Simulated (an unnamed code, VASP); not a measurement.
# GaP in two plane-wave programs, part 2 of 3

One calculation is typed for both programs; each brings its own data sets. How far apart do they land? The structure shown comes from an earlier run, which isn't shown and may have moved the atoms alone.

VASP 6.6.1 and the unnamed code.

So far: Starting point; the unnamed code: elastic constants, LDA.

### Step 3. VASP: elastic constants, LDA

Level of this step: LDA; plane waves and PAW (Ga_d, P) (VASP).

The same cell, functional (in two slightly different forms), mesh and smearing now go to VASP, with its own data sets.

Lines of VASP's logs that name or quote its potential files are left out.

INCAR

```
SYSTEM = GaP
PREC = Accurate
ENCUT = 500
EDIFF = 1E-08
NELM = 120
ISMEAR = 0
SIGMA = 0.02
LREAL = .FALSE.
ALGO = Normal
GGA = PW92
NBANDS = 15
LORBIT = 11
LWAVE = .FALSE.
LCHARG = .FALSE.
ISIF = 3
IBRION = 6
NFREE = 2
POTIM = 0.015
NSW = 1
LASPH = .TRUE.
GGA_COMPAT = .FALSE.
EFERMI = MIDGAP
KPAR = 2
```

POSCAR

```
GaP
1.0
    0.0000000000      2.6956500813      2.6956500813
    2.6956500813      0.0000000000      2.6956500813
    2.6956500813      2.6956500813      0.0000000000
Ga P
1 1
Direct
    0.0000000000      0.0000000000      0.0000000000
    0.2500000000      0.2500000000      0.2500000000
```

KPOINTS

```
Automatic mesh
0
Gamma
8 8 8
0 0 0
```

Potentials, in the order of the species: Ga_d and P (LDA family, release 64).

The run is started by

```bash
mpirun -np 2 vasp_std
```

Numbers of over 12 decimals in the logs are rounded to 6 here.

The log of the run:

```text
[banner, memory and clock lines left out]
running    2 mpi-ranks, on    1 nodes
 distrk:  each k-point on    1 cores,    2 groups
 distr:  one band on    1 cores,    1 groups

 POSCAR found type information on POSCAR GaP
 POSCAR found :  2 types and       2 ions
|                                                                             |
|               ----> ADVICE to this user running VASP <----                  |
|                                                                             |
|     You enforced a specific xc type in the INCAR file but a different       |
|     [... a line on the potential file left out ...]
|     I HOPE YOU KNOW WHAT YOU ARE DOING!                                     |
|                                                                             |

 LDA part: xc-table for (Slater(with rela. corr.)+PW92), standard interpolation
 POSCAR, INCAR and KPOINTS ok, starting setup
 FFT: planning ... GRIDC
 FFT: planning ... GRID_SOFT
 FFT: planning ... GRID
 WAVECAR not read
 entering main loop
       N       E                     dE             d eps       ncg     rms          rms(c)
DAV:   1     0.798838042754E+02    0.79884E+02   -0.89985E+03   878   0.168E+03
DAV:   2    -0.454143372827E+01   -0.84425E+02   -0.80750E+02  1024   0.323E+02
DAV:   3    -0.106748162497E+02   -0.61334E+01   -0.61145E+01  1073   0.692E+01
DAV:   4    -0.107795895076E+02   -0.10477E+00   -0.10476E+00  1113   0.975E+00
DAV:   5    -0.107813744638E+02   -0.17850E-02   -0.17848E-02  1150   0.108E+00    0.448E+00
DAV:   6    -0.105018693326E+02    0.27951E+00   -0.38959E-01  1340   0.113E+01    0.289E+00
DAV:   7    -0.104510233837E+02    0.50846E-01   -0.93864E-02  1132   0.224E+00    0.107E+00
DAV:   8    -0.104463790177E+02    0.46444E-02   -0.12361E-02  1060   0.129E+00    0.212E-01
DAV:   9    -0.104463404903E+02    0.38527E-04   -0.10439E-03  1314   0.419E-01    0.615E-02
DAV:  10    -0.104463377973E+02    0.26930E-05   -0.52822E-05  1304   0.919E-02    0.244E-02
DAV:  11    -0.104463439235E+02   -0.61262E-05   -0.90091E-06  1109   0.443E-02    0.766E-03
DAV:  12    -0.104463437259E+02    0.19760E-06   -0.49834E-07  1088   0.780E-03    0.508E-03
DAV:  13    -0.104463437015E+02    0.24326E-07   -0.20467E-07  1179   0.473E-03    0.906E-04
DAV:  14    -0.104463437007E+02    0.83764E-09   -0.97554E-09   739   0.124E-03
   1 F= -.10446344E+02 E0= -.10446344E+02  d E =0.000000E+00
[... from here on, the cycles between the ionic steps are left out ...]
   2 F= -.10442630E+02 E0= -.10442630E+02  d E =0.000000E+00
   3 F= -.10442190E+02 E0= -.10442190E+02  d E =0.000000E+00
   9 F= -.10443687E+02 E0= -.10443687E+02  d E =0.000000E+00
  10 F= -.10443687E+02 E0= -.10443687E+02  d E =0.000000E+00
  11 F= -.10443687E+02 E0= -.10443687E+02  d E =0.000000E+00
  12 F= -.10443687E+02 E0= -.10443687E+02  d E =0.000000E+00
  13 F= -.10443687E+02 E0= -.10443687E+02  d E =0.000000E+00
  14 F= -.10445162E+02 E0= -.10445162E+02  d E =0.000000E+00
  15 F= -.10445162E+02 E0= -.10445162E+02  d E =0.000000E+00
  16 F= -.10445164E+02 E0= -.10445164E+02  d E =0.000000E+00
 Finite differences progress:
  Degree of freedom:   8/  8
  Displacement:        1/  2
  Total:              15/ 16
 bond charge predicted
       N       E                     dE             d eps       ncg     rms          rms(c)
DAV:   1    -0.104434194480E+02    0.17445E-02   -0.26688E-01  2864   0.228E+00    0.179E-01
DAV:   2    -0.104452773504E+02   -0.18579E-02   -0.21629E-02  3756   0.949E-01    0.887E-02
DAV:   3    -0.104451725442E+02    0.10481E-03   -0.45066E-04  3615   0.189E-01    0.336E-02
DAV:   4    -0.104451646773E+02    0.78670E-05   -0.65823E-05  3784   0.769E-02    0.863E-03
DAV:   5    -0.104451639388E+02    0.73849E-06   -0.12022E-05  3193   0.279E-02    0.573E-03
DAV:   6    -0.104451640249E+02   -0.86076E-07   -0.61781E-07  3741   0.665E-03    0.216E-03
DAV:   7    -0.104451639885E+02    0.36368E-07   -0.14602E-07  3583   0.292E-03    0.247E-04
DAV:   8    -0.104451639906E+02   -0.21391E-08   -0.21939E-08  3264   0.973E-04
  17 F= -.10445164E+02 E0= -.10445164E+02  d E =0.000000E+00
 Finite differences progress:
  Degree of freedom:   8/  8
  Displacement:        2/  2
  Total:              16/ 16
```

OUTCAR, selected parts (step 3):

```text
ion  position               nearest neighbor table
   1  0.000  0.000  0.000-   2 2.33   2 2.33   2 2.33   2 2.33
   2  0.250  0.250  0.250-   1 2.33   1 2.33   1 2.33   1 2.33

  LATTYP: Found a face centered cubic cell.
 ALAT       =     5.3913001626

 Subroutine GETGRP returns: Found 24 space group operations
 (whereof 24 operations were pure point group operations)

The static configuration has the point symmetry T_d .

 Found     29 irreducible k-points:

   k-points           NKPTS =     29   k-points in BZ     NKDIM =     29   number of bands    NBANDS=     15

   dimension x,y,z NGX =    28 NGY =   28 NGZ =   28
   dimension x,y,z NGXF=    56 NGYF=   56 NGZF=   56

   ENCUT  =  500.0 eV  36.75 Ry    6.06 a.u.   6.95  6.95  6.95*2*pi/ulx,y,z

   NELECT =      18.0000    total number of electrons

 k-points in reciprocal lattice and weights: Automatic mesh
   0.00000000  0.00000000  0.00000000       0.002
   0.12500000  0.00000000  0.00000000       0.016
   0.25000000  0.00000000  0.00000000       0.016
   0.37500000  0.00000000  0.00000000       0.016
   0.50000000  0.00000000  0.00000000       0.008
   0.12500000  0.12500000  0.00000000       0.012
   0.25000000  0.12500000  0.00000000       0.047
   0.37500000  0.12500000  0.00000000       0.047
   0.50000000  0.12500000  0.00000000       0.047
[...]
-0.37500000  0.50000000  0.12500000       0.023
  -0.25000000  0.50000000  0.25000000       0.012

 average (electrostatic) potential at core
       1 -66.2733       2 -84.3131

 E-fermi :   5.5888

 k-point     1 :       0.0000    0.0000    0.0000
  band No.  band energies     occupation
    ...
      5      -9.8118      2.00000
      6      -7.9072      2.00000
      7       4.8052      2.00000
      8       4.8533      2.00000
      9       4.8993      2.00000
     10       6.7611      0.00000
     11       8.6115      0.00000
     12       8.6374      0.00000
     13       8.6658      0.00000
     14      13.4943      0.00000
    ...

 k-point     2 :       0.1250    0.0000    0.0000
  band No.  band energies     occupation
    ...
      5      -9.8119      2.00000
      6      -7.6960      2.00000
      7       3.1514      2.00000
      8       4.5882      2.00000
      9       4.6494      2.00000
     10       7.3394      0.00000
     11       8.9811      0.00000
     12       9.0246      0.00000
     13       9.2810      0.00000
     14      14.0093      0.00000
    ...

 k-point     3 :       0.2500    0.0000    0.0000
  band No.  band energies     occupation
    ...
      5      -9.8105      2.00000
      6      -7.0944      2.00000
      7       0.8254      2.00000
      8       4.1258      2.00000
      9       4.1887      2.00000
     10       6.9865      0.00000
     11       9.4984      0.00000
     12       9.5715      0.00000
     13      11.2093      0.00000
     14      13.7914      0.00000
    ...

  Total        0.0122623      0.0150062      0.0150062      0.0000000      0.1211175      0.0000000
  in kB        0.5014887      0.6137070      0.6137070      0.0000000      4.9533265      0.0000000
  external PRESSURE =       0.5763009 kB  Pullay stress =       0.0000000 kB

  energy-cutoff  :      500.00
  volume of cell :       39.18
      direct lattice vectors                 reciprocal lattice vectors
     0.000000000  2.695650081  2.695650081    -0.185484015  0.185484015  0.185484015
     2.695650081  0.000000000  2.695650081     0.185484015 -0.185484015  0.185484015
     2.695650081  2.695650081  0.000000000     0.185484015  0.185484015 -0.185484015

 POSITION                                       TOTAL-FORCE (eV/Angst)
 -----------------------------------------------------------------------------------
      0.00000      0.00000      0.00000        -0.157333      0.000000      0.000000
      1.33283      1.34783      1.34783         0.157333      0.000000      0.000000
 -----------------------------------------------------------------------------------
    total drift:                               -0.000077     -0.000000     -0.000000

  FREE ENERGIE OF THE ION-ELECTRON SYSTEM (eV)
  ---------------------------------------------------
  free  energy   TOTEN  =       -10.4451639906 eV

  energy  without entropy=      -10.4451639906  energy(sigma->0) =      -10.44516399

  SYMMETRIZED ELASTIC MODULI (kBar)
 Direction    XX          YY          ZZ          XY          YZ          ZX
 --------------------------------------------------------------------------------
 XX        1427.4830    640.7181    640.7181      0.0000     -0.0000     -0.0000
 YY         640.7181   1427.4830    640.7181     -0.0000      0.0000      0.0000
 ZZ         640.7181    640.7181   1427.4830     -0.0000     -0.0000     -0.0000
 XY           0.0000     -0.0000     -0.0000    967.5299      0.0000      0.0000
 YZ          -0.0000      0.0000     -0.0000      0.0000    967.5299      0.0000
 ZX          -0.0000      0.0000     -0.0000      0.0000      0.0000    967.5299
 --------------------------------------------------------------------------------

 Eigenvectors and eigenvalues of the dynamical matrix
 ----------------------------------------------------

   1 f  =   10.933833 THz    68.699299 2PiTHz  364.713412 cm-1    45.218680 meV
             X         Y         Z           dx          dy          dz
      0.000000  0.000000  0.000000     0.000000    0.554738   -0.000000
      1.347825  1.347825  1.347825    -0.000000   -0.832025   -0.000000

   2 f  =   10.933833 THz    68.699299 2PiTHz  364.713412 cm-1    45.218680 meV
             X         Y         Z           dx          dy          dz
      0.000000  0.000000  0.000000    -0.554738    0.000000   -0.000000
      1.347825  1.347825  1.347825     0.832025   -0.000000   -0.000000

   3 f  =   10.933833 THz    68.699299 2PiTHz  364.713412 cm-1    45.218680 meV
             X         Y         Z           dx          dy          dz
      0.000000  0.000000  0.000000     0.000000    0.000000   -0.554738
      1.347825  1.347825  1.347825     0.000000    0.000000    0.832025

   4 f/i=    0.001633 THz     0.010260 2PiTHz    0.054469 cm-1     0.006753 meV
             X         Y         Z           dx          dy          dz
      0.000000  0.000000  0.000000    -0.096470    0.250798    0.787439
      1.347825  1.347825  1.347825    -0.064319    0.167215    0.525011

   5 f/i=    0.001633 THz     0.010260 2PiTHz    0.054469 cm-1     0.006753 meV
             X         Y         Z           dx          dy          dz
      0.000000  0.000000  0.000000     0.641996   -0.476467    0.230405
      1.347825  1.347825  1.347825     0.428039   -0.317676    0.153619

   6 f/i=    0.001633 THz     0.010260 2PiTHz    0.054469 cm-1     0.006753 meV
             X         Y         Z           dx          dy          dz
      0.000000  0.000000  0.000000    -0.520386   -0.634307    0.138273
      1.347825  1.347825  1.347825    -0.346958   -0.422913    0.092191

 ELASTIC MODULI CONTR FROM IONIC RELAXATION (kBar)
 Direction    XX          YY          ZZ          XY          YZ          ZX
 --------------------------------------------------------------------------------
 XX          -0.0000     -0.0000     -0.0000      0.0000      0.0000     -0.0000
 YY          -0.0000     -0.0000     -0.0000      0.0000      0.0000     -0.0000
 ZZ          -0.0000     -0.0000     -0.0000      0.0000      0.0000     -0.0000
 XY           0.0000      0.0000      0.0000   -254.3026      0.0000      0.0000
 YZ           0.0000      0.0000      0.0000      0.0000   -254.3026      0.0000
 ZX          -0.0000     -0.0000     -0.0000      0.0000      0.0000   -254.3026
 --------------------------------------------------------------------------------

 TOTAL ELASTIC MODULI (kBar)
 Direction    XX          YY          ZZ          XY          YZ          ZX
 --------------------------------------------------------------------------------
 XX        1427.4830    640.7181    640.7181      0.0000     -0.0000     -0.0000
 YY         640.7181   1427.4830    640.7181     -0.0000      0.0000      0.0000
 ZZ         640.7181    640.7181   1427.4830     -0.0000     -0.0000     -0.0000
 XY           0.0000     -0.0000     -0.0000    713.2272      0.0000      0.0000
 YZ          -0.0000      0.0000     -0.0000      0.0000    713.2272      0.0000
 ZX          -0.0000      0.0000     -0.0000      0.0000      0.0000    713.2272
 --------------------------------------------------------------------------------

 total charge
# of ion       s       p       d       tot
------------------------------------------
    1        0.878   0.895  10.017  11.790
    2        1.023   1.536   0.000   2.558
--------------------------------------------------
tot          1.901   2.430  10.017  14.349

[... 3 further parts left out ...]
```

CONTCAR:

```
GaP
   1.00000000000000
     0.0000000000000000    2.6956500813000002    2.6956500813000002
     2.6956500813000002    0.0000000000000000    2.6956500813000002
     2.6956500813000002    2.6956500813000002    0.0000000000000000
  Ga              P
     1     1
Direct
     0.0000000000000000    0.0000000000000000    0.0000000000000000
     0.2527822602243623    0.2472177397756377    0.2472177397756377
```

The last energy, forces, stress and levels in OUTCAR belong to the last displaced cell, not to the cell of POSCAR.

Levels, forces or a CONTCAR printed for this step are those of its last displaced cell, not of the structure at rest.

### Step 4. Side by side

Known differences besides the potentials themselves: the cutoff is 420 eV in the unnamed code and 500 eV in VASP; VASP's log shows a relativistic correction to its local exchange, the unnamed code's none; VASP takes each elastic constant from one size of strain, the unnamed code from those that its log lists. Total energies have different zeros and are not compared.

Compared:

| quantity | unnamed code | VASP | difference |
| --- | --- | --- | --- |
| C11 (GPa) | 142.5 | 142.8 | -0.17 % |
| C22 (GPa) | 142.5 | 142.8 | -0.17 % |
| C33 (GPa) | 142.5 | 142.8 | -0.17 % |
| C12 (GPa) | 64.0 | 64.1 | -0.17 % |
| C13 (GPa) | 64.0 | 64.1 | -0.17 % |
| C23 (GPa) | 64.0 | 64.1 | -0.17 % |
| C44 (GPa) | 71.0 | 71.3 | -0.39 % |
| C55 (GPa) | 71.0 | 71.3 | -0.39 % |
| C66 (GPa) | 71.0 | 71.3 | -0.39 % |

(Continued in part 3 of 3.)

[Lines on the potential files, build, host, timing and source positions are cut from VASP's logs without a mark.]

[Logs are printed without paths, hosts, clocks, repeated set-up lines and the standing remarks that a program may print on its own settings, such as how far it seeks lower states.]

[Hosts, paths, dates, database ids (printed as entryN), source tags and the programs' standing remarks are cut or masked in the printed files.]

[VASP runs that did not converge can be left out without a line of their own.]
